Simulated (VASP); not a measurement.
Input of a VASP 6.6.1 run:

File INCAR:

```
SYSTEM = Li
ALGO     = Normal         ! electronic algorithm
EDIFF    = 1E-7           ! SCF threshold, eV
ENCUT    = 520            ! plane-wave cutoff, eV
GGA      = PE             ! functional
ISIF     = 2              ! what is computed and relaxed
ISMEAR   = 0              ! smearing method
LASPH    = .TRUE.         ! aspherical terms in the spheres
LCHARG   = .FALSE.        ! write CHGCAR
LREAL    = .FALSE.        ! projectors in reciprocal space
LWAVE    = .FALSE.        ! write WAVECAR
NBANDS   = 8              ! bands
NELM     = 60             ! most SCF steps
PREC     = Accurate       ! precision mode
SIGMA    = 0.1            ! smearing width, eV
```

Contents of KPOINTS:

```
k-points
0
G
  16 16 16
  0 0 0
```

Contents of POSCAR:

```
Li
1.0
    0.0000000000      2.1901092000      2.1901092000
    2.1901092000      0.0000000000      2.1901092000
    2.1901092000      2.1901092000      0.0000000000
Li
1
Direct
    0.0000000000      0.0000000000      0.0000000000
```

Potentials or basis: VASP PAW PBE potentials, release 64 (Li_sv).

Run with:

```bash
$ cat potpaw_PBE.64/Li_sv/POTCAR > POTCAR
$ mpirun -np 1 vasp_std > vasp.out
```

(1) What does it give for the band gap on the k mesh?

Results:

(1) none (metal or under the smearing width).

Time and hardware: the PBE single point behind this took 7.5 s of wall time on one MPI rank of Intel Xeon Platinum 8375C (Ice Lake). The host was shared with other jobs, which can slow a run.
